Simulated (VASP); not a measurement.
# AlN: molecular dynamics with a thermostat

AlN, F-43m (no. 216), 8 atoms in the cell. PBE, molecular dynamics; PAW potentials Al, N (PBE set).

Ensemble: NVT; Temperature set (K): 600.

## Input

INCAR:
```
  ALGO = Normal
  ANDERSEN_PROB = 0.05
  EDIFF = 1E-5
  ENCUT = 400
  GGA = PE
  IBRION = 0
  ISIF = 2
  ISMEAR = 0
  ISYM = 0
  KPAR = 2
  LASPH = T
  LCHARG = F
  LREAL = Auto
  LWAVE = F
  MDALGO = 1
  NELM = 60
  NELMIN = 4
  NSW = 80
  POTIM = 1.0
  PREC = Normal
  RANDOM_SEED = 222866 0 0
  SIGMA = 0.05
  TEBEG = 600
  TEEND = 600
```

KPOINTS:
```
k-points
0
Monkhorst-Pack
  2 2 2
```

POSCAR:
```
AlN
1.0
    4.3679871192      0.0000000000      0.0000000000
    0.0000000000      4.3679871192      0.0000000000
    0.0000000000      0.0000000000      4.3679871192
Al N
4 4
Direct
    0.0000000000      0.0000000000      0.0000000000
    0.0000000000      0.5000000000      0.5000000000
    0.5000000000      0.0000000000      0.5000000000
    0.5000000000      0.5000000000      0.0000000000
    0.2500000000      0.2500000000      0.7500000000
    0.2500000000      0.7500000000      0.2500000000
    0.7500000000      0.2500000000      0.2500000000
    0.7500000000      0.7500000000      0.7500000000
```

Commands:
```
cat potpaw_PBE.64/Al/POTCAR potpaw_PBE.64/N/POTCAR > POTCAR
mpirun -np 2 vasp_std > vasp.out
```

## Result

- Mean temperature (K): 482
- Rise of the mean potential energy above the start (meV/atom): 53.1
- Electronic steps per ionic step after the first: 4.2

Course of the run:

| Time (fs) | Temperature (K) | Potential energy less the first (meV/atom) |
|---|---|---|
| 1 | 600 | 0.0 |
| 7 | 496 | 21.3 |
| 13 | 188 | 49.4 |
| 19 | 86 | 55.7 |
| 25 | 447 | 44.2 |
| 31 | 430 | 46.0 |
| 37 | 312 | 57.7 |
| 44 | 265 | 80.9 |
| 50 | 681 | 48.8 |
| 56 | 684 | 48.5 |
| 62 | 683 | 62.5 |
| 68 | 644 | 64.7 |
| 74 | 607 | 77.4 |
| 80 | 673 | 70.1 |

REPORT:
```
MDALGO =   1
         ANDERSEN_PROB =  0.05000000
               SCALING =       0
                 CNEXP =     9.000   14.000
           RANDOM_SEED =            222866                0                0

   original number of atomic DOF:         21
   number of independent constraints:      0
   number of active DOF:                  21

========================================
         MD step No.       1
========================================

  Atomic velocities initialized by STEP_tb

  >Energies
                    E_tot             E_pot             E_kin               EPS                ES
   e_b>   -0.58651283E+02   -0.59194179E+02    0.54289591E+00    0.00000000E+00    0.00000000E+00

  >Temperature
               T_sim     T_inst
   tmprt>    600.000    600.001

  >Thermostat, num. of collisions:                0

           RANDOM_SEED =            222866              102                0

[... steps left out ...]

========================================
         MD step No.      80
========================================

  >Energies
                    E_tot             E_pot             E_kin               EPS                ES
   e_b>   -0.58024629E+02   -0.58633705E+02    0.60907580E+00    0.00000000E+00    0.00000000E+00

  >Temperature
               T_sim     T_inst
   tmprt>    600.000    673.142

  >Thermostat, num. of collisions:                1

           RANDOM_SEED =            222866             5000                0
```

OSZICAR:
```
N       E                     dE             d eps       ncg     rms          rms(c)
DAV:   1     0.112925987068E+03    0.11293E+03   -0.12735E+04   168   0.108E+03
DAV:   2    -0.592815228749E+02   -0.17221E+03   -0.16700E+03   251   0.237E+02
DAV:   3    -0.686640370577E+02   -0.93825E+01   -0.93381E+01   203   0.613E+01
DAV:   4    -0.687554353395E+02   -0.91398E-01   -0.91384E-01   198   0.687E+00
DAV:   5    -0.687569479278E+02   -0.15126E-02   -0.15126E-02   203   0.881E-01    0.172E+01
DAV:   6    -0.592337231826E+02    0.95232E+01   -0.41072E+01   188   0.347E+01    0.619E+00
DAV:   7    -0.592138713135E+02    0.19852E-01   -0.85989E-01   168   0.585E+00    0.417E+00
DAV:   8    -0.591966310042E+02    0.17240E-01   -0.92549E-02   168   0.260E+00    0.533E-01
DAV:   9    -0.591935294166E+02    0.31016E-02   -0.15111E-02   208   0.696E-01    0.336E-01
DAV:  10    -0.591942890067E+02   -0.75959E-03   -0.33956E-03   188   0.344E-01    0.136E-01
DAV:  11    -0.591941756712E+02    0.11334E-03   -0.50486E-04   188   0.127E-01    0.264E-02
DAV:  12    -0.591941790463E+02   -0.33751E-05   -0.10459E-05    94   0.253E-02
[... left out ...]
     79 T=   678. E= -.58016092E+02 F= -.58629804E+02 E0= -.58629804E+02  EK= 0.61371E+00 SP= 0.00E+00 SK= 0.00E+00
[... last step whole ...]
       N       E                     dE             d eps       ncg     rms          rms(c)
DAV:   1    -0.586333347645E+02   -0.35308E-02   -0.49118E-02   178   0.235E+00    0.692E-02
DAV:   2    -0.586337524071E+02   -0.41764E-03   -0.46977E-03   208   0.483E-01    0.421E-02
DAV:   3    -0.586337210067E+02    0.31400E-04   -0.55007E-05   208   0.690E-02    0.289E-02
DAV:   4    -0.586337058307E+02    0.15176E-04   -0.97306E-05   208   0.759E-02    0.978E-03
DAV:   5    -0.586337049824E+02    0.84828E-06   -0.15145E-05   139   0.354E-02
     80 T=   673. E= -.58024629E+02 F= -.58633705E+02 E0= -.58633705E+02  EK= 0.60908E+00 SP= 0.00E+00 SK= 0.00E+00
```

Limits: 80 fs of 8 atoms are too short for converged averages; the cell is only 4.4 Å across, so each atom moves in step with near copies of itself.

VASP 6.6.1 took 122 s on 2 cores (Intel Xeon Platinum 8259CL @ 2.50GHz (Skylake/Cascade Lake)), a shared host.
